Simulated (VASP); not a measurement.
# Ba3PbO (Pm-3m) in VASP: single point with PBEsol+D3(BJ)

Aim: the single point of Ba3PbO with PBEsol+D3(BJ).

Everything below comes from runs of VASP 6.6.1. Logs are shortened: lines on timing, memory, paths and dates and some standing lists are left out, and cuts for length are marked.

## (1) The cell of the first run

The structure is cubic, space group Pm-3m (No. 221). The conventional cell has a = 5.422 Å, b = 5.422 Å, c = 5.422 Å, α = 90.00°, β = 90.00°, γ = 90.00°. Ba (site symmetry 4/mmm) has 2 O at 2.71 Å within 3.6 Å. Within 5.0 Å of Pb (site symmetry m-3m) lie 12 Ba at 3.83 Å and 8 O at 4.70 Å. O (site symmetry m-3m) has 6 Ba at 2.71 Å within 3.6 Å.

## (2) Single point, PBEsol+D3(BJ)

The input, INCAR:

```
  ALGO = Normal
  EDIFF = 1E-6
  ENCUT = 600
  GGA = PS
  GGA_COMPAT = False
  ISIF = 2
  ISMEAR = -1
  IVDW = 12
  LASPH = True
  LCHARG = False
  LREAL = False
  LWAVE = False
  NBANDS = 33
  NELM = 120
  PREC = Accurate
  SIGMA = 0.1
```

The input, KPOINTS:

```
k-points
0
Gamma
  4 4 4
```

The input, POSCAR:

```
Ba3PbO
1.0
    5.4223613122      0.0000000000      0.0000000000
    0.0000000000      5.4223613122      0.0000000000
    0.0000000000      0.0000000000      5.4223613122
Ba Pb O
3 1 1
Direct
    0.0000000000      0.5000000000      0.5000000000
    0.5000000000      0.0000000000      0.5000000000
    0.5000000000      0.5000000000      0.0000000000
    0.0000000000      0.0000000000      0.0000000000
    0.5000000000      0.5000000000      0.5000000000
```

Potentials or basis: VASP PAW PBE potentials, release 64 (Ba_sv, Pb_d, O).

Command:

```sh
$ cat potpaw_PBE.64/Ba_sv/POTCAR potpaw_PBE.64/Pb_d/POTCAR potpaw_PBE.64/O/POTCAR > POTCAR
$ mpirun -np 1 vasp_std > vasp.out
```

OUTCAR:

```text
EDIFF = 1E-6
   ENCUT = 600
   GGA = PS
   ISIF = 2
   ISMEAR = -1
   IVDW = 12
   LASPH = True
   LREAL = False
   NELM = 120
   PREC = Accurate
 IVDW          = 12

 ion  position               nearest neighbor table
   1  0.000  0.500  0.500-   5 2.71   5 2.71   4 3.83   2 3.83   3 3.83   4 3.83   2 3.83   4 3.83
                             4 3.83   2 3.83   3 3.83   3 3.83   3 3.83   2 3.83
   2  0.500  0.000  0.500-   5 2.71   5 2.71   4 3.83   1 3.83   3 3.83   4 3.83   1 3.83   3 3.83
                             3 3.83   3 3.83   1 3.83   4 3.83   4 3.83   1 3.83
   3  0.500  0.500  0.000-   5 2.71   5 2.71   4 3.83   1 3.83   1 3.83   2 3.83   2 3.83   2 3.83
                             4 3.83   2 3.83   1 3.83   4 3.83   1 3.83   4 3.83
   4  0.000  0.000  0.000-   1 3.83   2 3.83   3 3.83   1 3.83   2 3.83   1 3.83   3 3.83   1 3.83
                             2 3.83   3 3.83   2 3.83   3 3.83
   5  0.500  0.500  0.500-   1 2.71   2 2.71   3 2.71   3 2.71   2 2.71   1 2.71

  LATTYP: Found a simple cubic cell.
 ALAT       =     5.4223613122

  Lattice vectors:

 A1 = (   5.4223613122,   0.0000000000,   0.0000000000)
 A2 = (   0.0000000000,   5.4223613122,   0.0000000000)
 A3 = (   0.0000000000,   0.0000000000,   5.4223613122)

Analysis of symmetry for initial positions (statically):
=====================================================================
 Subroutine PRICEL returns:
 Original cell was already a primitive cell.

 Routine SETGRP: Setting up the symmetry group for a
 simple cubic supercell.

 Subroutine GETGRP returns: Found 48 space group operations
 (whereof 48 operations were pure point group operations)
 out of a pool of 48 trial point group operations.

The static configuration has the point symmetry O_h .

Analysis of symmetry for dynamics (positions and initial velocities):
=====================================================================
 Subroutine PRICEL returns:
 Original cell was already a primitive cell.

 Routine SETGRP: Setting up the symmetry group for a
 simple cubic supercell.

 Subroutine GETGRP returns: Found 48 space group operations
 (whereof 48 operations were pure point group operations)
 out of a pool of 48 trial point group operations.

The dynamic configuration has the point symmetry O_h .

 Subroutine INISYM returns: Found 48 space group operations
 (whereof 48 operations are pure point group operations),
 and found     1 'primitive' translations

----------------------------------------------------------------------------------------

                                     Primitive cell

  volume of cell :     159.4283

  direct lattice vectors                    reciprocal lattice vectors
     5.422361312  0.000000000  0.000000000     0.184421499  0.000000000  0.000000000
     0.000000000  5.422361312  0.000000000     0.000000000  0.184421499  0.000000000
     0.000000000  0.000000000  5.422361312     0.000000000  0.000000000  0.184421499

  length of vectors
     5.422361312  5.422361312  5.422361312     0.184421499  0.184421499  0.184421499

  position of ions in fractional coordinates (direct lattice)
     0.000000000  0.500000000  0.500000000
     0.500000000  0.000000000  0.500000000
     0.500000000  0.500000000  0.000000000
     0.000000000  0.000000000  0.000000000
     0.500000000  0.500000000  0.500000000

  ion indices of the primitive-cell ions
   primitive index   ion index
                 1           1
                 2           2
                 3           3
                 4           4
                 5           5

----------------------------------------------------------------------------------------

 KPOINTS: k-points

Automatic generation of k-mesh.
 Grid dimensions read from file:
 generate k-points for:    4    4    4

 Generating k-lattice:

  Cartesian coordinates                     Fractional coordinates (reciprocal lattice)
     0.046105375  0.000000000  0.000000000     0.250000000  0.000000000  0.000000000
     0.000000000  0.046105375  0.000000000     0.000000000  0.250000000  0.000000000
     0.000000000  0.000000000  0.046105375     0.000000000  0.000000000  0.250000000

  Length of vectors
     0.046105375  0.046105375  0.046105375

  Shift w.r.t. Gamma in fractional coordinates (k-lattice)
     0.000000000  0.000000000  0.000000000

 Subroutine IBZKPT returns following result:
 ===========================================

 Found     10 irreducible k-points:

 Following reciprocal coordinates:
            Coordinates               Weight
  0.000000  0.000000  0.000000      1.000000
  0.250000  0.000000  0.000000      6.000000
  0.500000  0.000000  0.000000      3.000000
  0.250000  0.250000  0.000000     12.000000
  0.500000  0.250000  0.000000     12.000000
  0.500000  0.500000  0.000000      3.000000
  0.250000  0.250000  0.250000      8.000000
  0.500000  0.250000  0.250000     12.000000
  0.500000  0.500000  0.250000      6.000000
  0.500000  0.500000  0.500000      1.000000
   k-points           NKPTS =     10   k-points in BZ     NKDIM =     10   number of bands    NBANDS=     33
   number of dos      NEDOS =    301   number of ions     NIONS =      5
   total plane-waves  NPLWV = 110592
   dimension x,y,z NGX =    48 NGY =   48 NGZ =   48
   dimension x,y,z NGXF=    96 NGYF=   96 NGZF=   96
   ions per type =               3   1   1
   NGX,Y,Z   is equivalent  to a cutoff of  14.72, 14.72, 14.72 a.u.
   NGXF,Y,Z  is equivalent  to a cutoff of  29.43, 29.43, 29.43 a.u.
 SYSTEM =  unknown system
   PREC   = accura    normal or accurate (medium, high low for compatibility)
   ISTART =      0    job   : 0-new  1-cont  2-samecut
   ICHARG =      2    charge: 1-file 2-atom 10-const
   ISPIN  =      1    spin polarized calculation?
   LNONCOLLINEAR =      F non collinear calculations
   LSORBIT =      F    spin-orbit coupling
   LASPH  =      T    aspherical Exc in radial PAW
   ENCUT  =  600.0 eV  44.10 Ry    6.64 a.u.  10.83 10.83 10.83*2*pi/ulx,y,z
   NELM   =    120;   NELMIN=  2; NELMDL= -5     # of ELM steps
   EDIFF  = 0.1E-05   stopping-criterion for ELM
   LREAL  =      F    real-space projection
   EDIFFG = 0.1E-04   stopping-criterion for IOM
   NSW    =      0    number of steps for IOM
   IBRION =     -1    ionic relax: 0-MD 1-quasi-New 2-CG
   NFREE  =      0    steps in history (QN), initial steepest desc. (CG)
   ISIF   =      2    stress and relaxation
   ISYM   =      2    0-nonsym 1-usesym 2-fastsym
   POTIM  = 0.5000    time-step for ionic-motion
   TEBEG  =    0.0;   TEEND  =   0.0 temperature during run
   PSTRESS=    0.0 pullay stress
   NELECT =      50.0000    total number of electrons
   NUPDOWN=      -1.0000    fix difference up-down
   EMIN   =  10.00;   EMAX   =-10.00  energy-range for DOS
   EFERMI =   0.00;   METHOD = LEGACY
   ISMEAR =    -1;   SIGMA  =   0.10  broadening in eV -4-tet -1-fermi 0-gaus
   EFERMI_NEDOS =   21; number of points for ismear=-14 and -15
   IALGO  =     38    algorithm
   IMIX   =      4    mixing-type and parameters
     AMIX     =   0.40;   BMIX     =  1.00
     AMIX_MAG =   1.60;   BMIX_MAG =  1.00
  volume/ion in A,a.u.               =      31.89       215.18
  Fermi-wavevector in a.u.,A,eV,Ry     =   1.112269  2.101883 16.832334  1.237142
  Thomas-Fermi vector in A             =   2.248841
   LORBIT       =      0    0 simple, 1 ext, 2 COOP (PROOUT), +10 PAW based schemes
   GGA     = PS    functional components
   LHFCALC =     F    Hartree Fock is set to
   AEXX    =    0.0000 exact exchange contribution
   IVDW    =    12    specifies the selected vdW correction
   LEPSILON=     F    determine dielectric tensor
   LRPA    =     F    only Hartree local field effects (RPA)
 non-spin polarized calculation
  energy-cutoff  :      600.00
  volume of cell :      159.43
 maximum number of plane-waves:      5400
 NGX is ok and might be reduce to    48
   NGX = 21   NGY = 21   NGZ = 21

 number of electron      49.9999999 magnetization

 Free energy of the ion-electron system (eV)
  ---------------------------------------------------
  ext. energy  EPLUGINS =         0.00000000
  ---------------------------------------------------
  free energy    TOTEN  =       -22.64268953 eV

  energy without entropy =      -22.60936805  energy(sigma->0) =      -22.62602879

 E-fermi :   3.8724     XC(G=0):  -9.3664

 val. band max:        3.7342571474   @ k =   0.5000   0.5000   0.5000
 cond. band min:       3.9109807226   @ k =   0.0000   0.0000   0.0000
 fundamental gap:      0.1767235752
 Fermi energy:         3.8723802527

 k-point     1 :       0.0000    0.0000    0.0000
  band No.  band energies     occupation
      1     -24.5246      2.00000
      2     -24.2388      2.00000
      3     -24.2388      2.00000
      4     -13.7860      2.00000
      5     -11.9742      2.00000
      6     -11.9742      2.00000
[... 25 lines left out ...]
     32       7.1700      0.00000
     33       7.4509      0.00000

 k-point     2 :       0.2500    0.0000    0.0000
  band No.  band energies     occupation
      1     -24.4882      2.00000
      2     -24.2737      2.00000
      3     -24.2382      2.00000
      4     -13.9207      2.00000
      5     -11.9816      2.00000
      6     -11.9816      2.00000
[... 25 lines left out ...]
     32       6.8033      0.00000
     33       7.5544      0.00000

 k-point     3 :       0.5000    0.0000    0.0000
  band No.  band energies     occupation
      1     -24.4310      2.00000
      2     -24.3296      2.00000
      3     -24.2376      2.00000
      4     -14.0408      2.00000
      5     -11.9889      2.00000
      6     -11.9889      2.00000
[... 25 lines left out ...]
     32       6.8650      0.00000
     33       7.0396      0.00000

 k-point     4 :       0.2500    0.2500    0.0000
  band No.  band energies     occupation
      1     -24.4554      2.00000
      2     -24.2837      2.00000
      3     -24.2581      2.00000
      4     -14.0541      2.00000
      5     -11.9823      2.00000
      6     -11.9817      2.00000
[... 25 lines left out ...]
     32       7.5869      0.00000
     33       7.9848      0.00000

 k-point     5 :       0.5000    0.2500    0.0000
  band No.  band energies     occupation
      1     -24.4013      2.00000
      2     -24.3287      2.00000
      3     -24.2644      2.00000
      4     -14.1738      2.00000
      5     -11.9878      2.00000
      6     -11.9813      2.00000
[... 25 lines left out ...]
     32       6.8485      0.00000
     33       7.4773      0.00000

 k-point     6 :       0.5000    0.5000    0.0000
  band No.  band energies     occupation
      1     -24.3349      2.00000
      2     -24.3279      2.00000
      3     -24.3279      2.00000
      4     -14.2939      2.00000
      5     -11.9867      2.00000
      6     -11.9867      2.00000
[... 25 lines left out ...]
     32       7.0265      0.00000
     33       7.2118      0.00000

 k-point     7 :       0.2500    0.2500    0.2500
  band No.  band energies     occupation
      1     -24.4273      2.00000
      2     -24.2831      2.00000
      3     -24.2831      2.00000
      4     -14.1863      2.00000
      5     -11.9821      2.00000
      6     -11.9815      2.00000
[... 25 lines left out ...]
     32       7.5996      0.00000
     33       7.6081      0.00000

 k-point     8 :       0.5000    0.2500    0.2500
  band No.  band energies     occupation
      1     -24.3793      2.00000
      2     -24.3280      2.00000
      3     -24.2824      2.00000
      4     -14.3057      2.00000
      5     -11.9814      2.00000
      6     -11.9811      2.00000
[... 25 lines left out ...]
     32       7.2320      0.00000
     33       7.8984      0.00000

 k-point     9 :       0.5000    0.5000    0.2500
  band No.  band energies     occupation
      1     -24.3307      2.00000
      2     -24.3272      2.00000
      3     -24.3272      2.00000
      4     -14.4254      2.00000
      5     -11.9802      2.00000
      6     -11.9802      2.00000
[... 25 lines left out ...]
     32       6.8394      0.00000
     33       7.6452      0.00000

 k-point    10 :       0.5000    0.5000    0.5000
  band No.  band energies     occupation
      1     -24.3265      2.00000
      2     -24.3265      2.00000
      3     -24.3265      2.00000
      4     -14.5455      2.00000
      5     -11.9734      2.00000
      6     -11.9734      2.00000
[... 25 lines left out ...]
     32       6.0609      0.00000
     33       8.1822      0.00000

------------------------ aborting loop because EDIFF is reached ----------------------------------------

 Edisp (eV)   -1.67636

 E8    (eV) :    -1.2831

  FORCE on cell =-STRESS in cart. coord.  units (eV):
  Direction    XX          YY          ZZ          XY          YZ          ZX
  --------------------------------------------------------------------------------------
  -------------------------------------------------------------------------------------
  Total      -1.18422    -1.18422    -1.18422     0.00000     0.00000    -0.00000
  in kB     -11.90086   -11.90086   -11.90086     0.00000     0.00000    -0.00000
  external pressure =      -11.90 kB  Pullay stress =        0.00 kB

 VOLUME and BASIS-vectors are now :
 -----------------------------------------------------------------------------
  energy-cutoff  :      600.00
  volume of cell :      159.43
      direct lattice vectors                 reciprocal lattice vectors
     5.422361312  0.000000000  0.000000000     0.184421499  0.000000000  0.000000000
     0.000000000  5.422361312  0.000000000     0.000000000  0.184421499  0.000000000
     0.000000000  0.000000000  5.422361312     0.000000000  0.000000000  0.184421499

 POSITION                                       TOTAL-FORCE (eV/Angst)
 -----------------------------------------------------------------------------------
      0.00000      2.71118      2.71118         0.000000      0.000000      0.000000
      2.71118      0.00000      2.71118         0.000000      0.000000      0.000000
      2.71118      2.71118      0.00000         0.000000      0.000000      0.000000
      0.00000      0.00000      0.00000         0.000000      0.000000      0.000000
      2.71118      2.71118      2.71118         0.000000      0.000000      0.000000
 -----------------------------------------------------------------------------------
    total drift:                                0.000000     -0.000000     -0.000000

  FREE ENERGIE OF THE ION-ELECTRON SYSTEM (eV)
  ---------------------------------------------------
  free  energy   TOTEN  =       -24.3190527038 eV

  energy  without entropy=      -24.2857312227  energy(sigma->0) =      -24.30239196
```

Run time: 64 s. Hardware: 1 thread of Intel Xeon (Emerald Rapids), shared host; peak memory 0.36 GiB.

Results:

| Quantity | Value |
| --- | --- |
| Free energy | -24.3191 eV |
| Pressure | -1.2 GPa |
| Band gap on the k mesh | zero (filled and empty bands touch) |
| Dispersion energy per atom | -0.335 eV |

Caveat: the PAW data sets were made with another functional, which shifts forces and pressure a little; spin-orbit coupling is left out, which moves the levels of the heavy elements.

The gap in the log of VASP goes by the Fermi energy; the results here count the filled bands.